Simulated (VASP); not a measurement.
# YSi (Cmcm) in VASP: settings compared

The runs below take YSi through single point, with PBE, LDA, PBEsol.

Everything below comes from runs of VASP 6.6.1. Logs are shortened: lines on timing, memory, paths and dates and some standing lists are left out, and cuts for length are marked.

## 1. Starting point

Symmetry: Cmcm, No. 63, orthorhombic system. The conventional cell has a = 4.199 Å, b = 10.352 Å, c = 3.755 Å, α = 90.00°, β = 90.00°, γ = 90.00°. Y (site symmetry m2m) has 7 Si at 2.90 to 3.07 Å as nearest neighbours. Si (site symmetry m2m) is surrounded by 2 Si at 2.44 Å.

The cell is a database's computed one.

## 2. Single point, PBE

Input file INCAR:

```
SYSTEM = YSi
  PREC = Accurate
  ENCUT = 520
  EDIFF = 1E-6
  ISMEAR = -1
  SIGMA = 0.05
  LREAL = .FALSE.
  LASPH = .TRUE.
  NELM = 100
  ALGO = Normal
  ISIF = 2
  LWAVE = .FALSE.
  LCHARG = .FALSE.
  GGA = PE
  NBANDS = 23
```

Input file KPOINTS:

```
regular mesh
0
G
  7 7 7
  0 0 0
```

Input file POSCAR:

```
YSi
1.0
    2.0995459421     -5.1759114438      0.0000000000
    2.0995459421      5.1759114438      0.0000000000
    0.0000000000      0.0000000000      3.7553951248
Y Si
2 2
Direct
    0.8593721800      0.1406278200      0.2500000000
    0.1406278200      0.8593721800      0.7500000000
    0.5755238800      0.4244761200      0.2500000000
    0.4244761200      0.5755238800      0.7500000000
```

Potentials or basis: VASP PAW PBE potentials, release 64 (Y_sv, Si).

Launch:

```bash
> cat potpaw_PBE.64/Y_sv/POTCAR potpaw_PBE.64/Si/POTCAR > POTCAR
> mpirun -np 1 vasp_std > vasp.out
```

OUTCAR:

```text
SYSTEM = YSi
   PREC = Accurate
   ENCUT = 520
   EDIFF = 1E-6
   ISMEAR = -1
   LREAL = .FALSE.
   LASPH = .TRUE.
   NELM = 100
   ISIF = 2
   GGA = PE

 ion  position               nearest neighbor table
   1  0.859  0.141  0.250-   4 2.90   4 2.90   4 2.90   4 2.90   3 2.94   3 3.07   3 3.07   2 3.46
                             2 3.46   2 3.61   2 3.61   2 3.61   2 3.61
   2  0.141  0.859  0.750-   3 2.90   3 2.90   3 2.90   3 2.90   4 2.94   4 3.07   4 3.07   1 3.46
                             1 3.46   1 3.61   1 3.61   1 3.61   1 3.61
   3  0.576  0.424  0.250-   4 2.44   4 2.44   2 2.90   2 2.90   2 2.90   2 2.90   1 2.94   1 3.07
                             1 3.07
   4  0.424  0.576  0.750-   3 2.44   3 2.44   1 2.90   1 2.90   1 2.90   1 2.90   2 2.94   2 3.07
                             2 3.07

  LATTYP: Found a base centered orthorhombic cell.
 ALAT       =     4.1990918842
 B/A-ratio  =     2.4652527673
 C/A-ratio  =     0.8943350678

  Lattice vectors:

 A1 = (   2.0995459421,  -5.1759114438,   0.0000000000)
 A2 = (   2.0995459421,   5.1759114438,   0.0000000000)
 A3 = (   0.0000000000,   0.0000000000,   3.7553951248)

Analysis of symmetry for initial positions (statically):
=====================================================================
 Subroutine PRICEL returns:
 Original cell was already a primitive cell.

 Routine SETGRP: Setting up the symmetry group for a
 base centered orthorhombic supercell.

 Subroutine GETGRP returns: Found  8 space group operations
 (whereof  4 operations were pure point group operations)
 out of a pool of  8 trial point group operations.

The static configuration has the point symmetry C_2h.
 The point group associated with its full space group is D_2h.

Analysis of symmetry for dynamics (positions and initial velocities):
=====================================================================
 Subroutine PRICEL returns:
 Original cell was already a primitive cell.

 Routine SETGRP: Setting up the symmetry group for a
 base centered orthorhombic supercell.

 Subroutine GETGRP returns: Found  8 space group operations
 (whereof  4 operations were pure point group operations)
 out of a pool of  8 trial point group operations.

The dynamic configuration has the point symmetry C_2h.
 The point group associated with its full space group is D_2h.

 Subroutine INISYM returns: Found  8 space group operations
 (whereof  4 operations are pure point group operations),
 and found     1 'primitive' translations

----------------------------------------------------------------------------------------
[... 94 lines left out ...]
   LASPH  =      T    aspherical Exc in radial PAW
   ENCUT  =  520.0 eV  38.22 Ry    6.18 a.u.  10.39 10.39  6.98*2*pi/ulx,y,z
   NELM   =    100;   NELMIN=  2; NELMDL= -5     # of ELM steps
   EDIFF  = 0.1E-05   stopping-criterion for ELM
   LREAL  =      F    real-space projection
   EDIFFG = 0.1E-04   stopping-criterion for IOM
   NSW    =      0    number of steps for IOM
   IBRION =     -1    ionic relax: 0-MD 1-quasi-New 2-CG
   NFREE  =      0    steps in history (QN), initial steepest desc. (CG)
   ISIF   =      2    stress and relaxation
   ISYM   =      2    0-nonsym 1-usesym 2-fastsym
   POTIM  = 0.5000    time-step for ionic-motion
   TEBEG  =    0.0;   TEEND  =   0.0 temperature during run
   PSTRESS=    0.0 pullay stress
   NELECT =      30.0000    total number of electrons
   NUPDOWN=      -1.0000    fix difference up-down
   EMIN   =  10.00;   EMAX   =-10.00  energy-range for DOS
   EFERMI =   0.00;   METHOD = LEGACY
   ISMEAR =    -1;   SIGMA  =   0.05  broadening in eV -4-tet -1-fermi 0-gaus
   EFERMI_NEDOS =   21; number of points for ismear=-14 and -15
   IALGO  =     38    algorithm
   IMIX   =      4    mixing-type and parameters
     AMIX     =   0.40;   BMIX     =  1.00
     AMIX_MAG =   1.60;   BMIX_MAG =  1.00
  volume/ion in A,a.u.               =      20.41       137.70
  Fermi-wavevector in a.u.,A,eV,Ry     =   1.172688  2.216060 18.710706  1.375198
  Thomas-Fermi vector in A             =   2.309113
   LORBIT       =      0    0 simple, 1 ext, 2 COOP (PROOUT), +10 PAW based schemes
   GGA     = PE    functional components
   LHFCALC =     F    Hartree Fock is set to
   AEXX    =    0.0000 exact exchange contribution
   IVDW    =     0    specifies the selected vdW correction
   LEPSILON=     F    determine dielectric tensor
   LRPA    =     F    only Hartree local field effects (RPA)
 non-spin polarized calculation
  energy-cutoff  :      520.00
  volume of cell :       81.62
 maximum number of plane-waves:      2217
 NGX is ok and might be reduce to    42
   NGX = 21   NGY = 21   NGZ = 13

 number of electron      30.0000001 magnetization

 Free energy of the ion-electron system (eV)
  ---------------------------------------------------
  ext. energy  EPLUGINS =         0.00000000
  ---------------------------------------------------
  free energy    TOTEN  =       -27.05837734 eV

  energy without entropy =      -27.03502037  energy(sigma->0) =      -27.04669885

 E-fermi :   5.9912     XC(G=0): -10.5885

 val. band max:        5.9807068058   @ k =  -0.2857   0.1429   0.1429
 cond. band min:       6.0016738981   @ k =  -0.1429   0.1429   0.1429
 fundamental gap:      0.0209670922
 Fermi energy:         5.9911712655

 k-point     1 :       0.0000    0.0000    0.0000
  band No.  band energies     occupation
      1     -36.0662      2.00000
      2     -35.9879      2.00000
      3     -16.3900      2.00000
      4     -16.1630      2.00000
      5     -16.0834      2.00000
      6     -16.0711      2.00000
[... 613 lines left out ...]
     22      10.6477      0.00000
     23      11.0463      0.00000

 [... further k-points ...]
[... 5 lines left out ...]
  --------------------------------------------------------------------------------------
  -------------------------------------------------------------------------------------
  Total        3.0641470      3.0673028      3.3733088      0.0000000      0.0000000      0.0000000
  in kB       60.1481578     60.2101042     66.2168982      0.0000000      0.0000000      0.0000000
  external PRESSURE =      62.1917200 kB  Pullay stress =       0.0000000 kB

 VOLUME and BASIS-vectors are now :
 -----------------------------------------------------------------------------
  energy-cutoff  :      520.00
  volume of cell :       81.62
      direct lattice vectors                 reciprocal lattice vectors
     2.099545942 -5.175911444  0.000000000     0.238146730 -0.096601344  0.000000000
     2.099545942  5.175911444  0.000000000     0.238146730  0.096601344  0.000000000
     0.000000000  0.000000000  3.755395125     0.000000000  0.000000000  0.266283565

 POSITION                                       TOTAL-FORCE (eV/Angst)
 -----------------------------------------------------------------------------------
      2.09955     -3.72016      0.93885         0.000000      0.067514     -0.000000
      2.09955      3.72016      2.81655         0.000000     -0.067514      0.000000
      2.09955     -0.78181      0.93885         0.000000     -0.082889      0.000000
      2.09955      0.78181      2.81655         0.000000      0.082889      0.000000
 -----------------------------------------------------------------------------------
    total drift:                               -0.000000     -0.000000      0.000000

  FREE ENERGIE OF THE ION-ELECTRON SYSTEM (eV)
  ---------------------------------------------------
  free  energy   TOTEN  =       -27.0583773416 eV

  energy  without entropy=      -27.0350203660  energy(sigma->0) =      -27.04669885
```

OSZICAR:

```text
N       E                     dE             d eps       ncg     rms          rms(c)
DAV:   1     0.121225830089E+03    0.12123E+03   -0.14330E+04  2944   0.123E+03
DAV:   2    -0.181752384739E+02   -0.13940E+03   -0.13325E+03  3431   0.275E+02
DAV:   3    -0.280036482940E+02   -0.98284E+01   -0.97090E+01  5227   0.471E+01
DAV:   4    -0.283829470128E+02   -0.37930E+00   -0.37866E+00  3742   0.926E+00
DAV:   5    -0.283936371956E+02   -0.10690E-01   -0.10688E-01  4605   0.136E+00    0.438E+01
DAV:   6    -0.271480351265E+02    0.12456E+01   -0.26181E+00  3533   0.716E+00    0.301E+01
DAV:   7    -0.271236569140E+02    0.24378E-01   -0.19990E+00  4624   0.632E+00    0.538E+00
DAV:   8    -0.270596001133E+02    0.64057E-01   -0.48640E-01  3518   0.312E+00    0.129E+00
DAV:   9    -0.270585160278E+02    0.10841E-02   -0.26310E-02  4206   0.869E-01    0.310E-01
DAV:  10    -0.270583910375E+02    0.12499E-03   -0.13111E-03  4206   0.225E-01    0.762E-02
DAV:  11    -0.270583789358E+02    0.12102E-04   -0.61724E-05  4420   0.482E-02    0.363E-02
DAV:  12    -0.270583771247E+02    0.18111E-05   -0.77944E-06  4070   0.153E-02    0.143E-02
DAV:  13    -0.270583773416E+02   -0.21696E-06   -0.96794E-07  2689   0.558E-03
   1 F= -.27058377E+02 E0= -.27046699E+02  d E =-.233570E-01
```

Wall time 1.8 min (1 thread of AMD EPYC 7R13 (Zen 3), shared host); peak memory 0.26 GiB.

Results:

| Property | Result |
| --- | --- |
| Free energy | -27.0584 eV |
| Pressure | 6.2 GPa |
| Largest force | 0.083 eV/Å |
| Band gap on the k mesh | none (metal or under the smearing width) |

Forces in eV/Å, atoms in the order of the input:
```
Y    0.000  0.068  0.000
Y    0.000 -0.068  0.000
Si   0.000 -0.083  0.000
Si   0.000  0.083  0.000
```

[end of part 1 of 3]
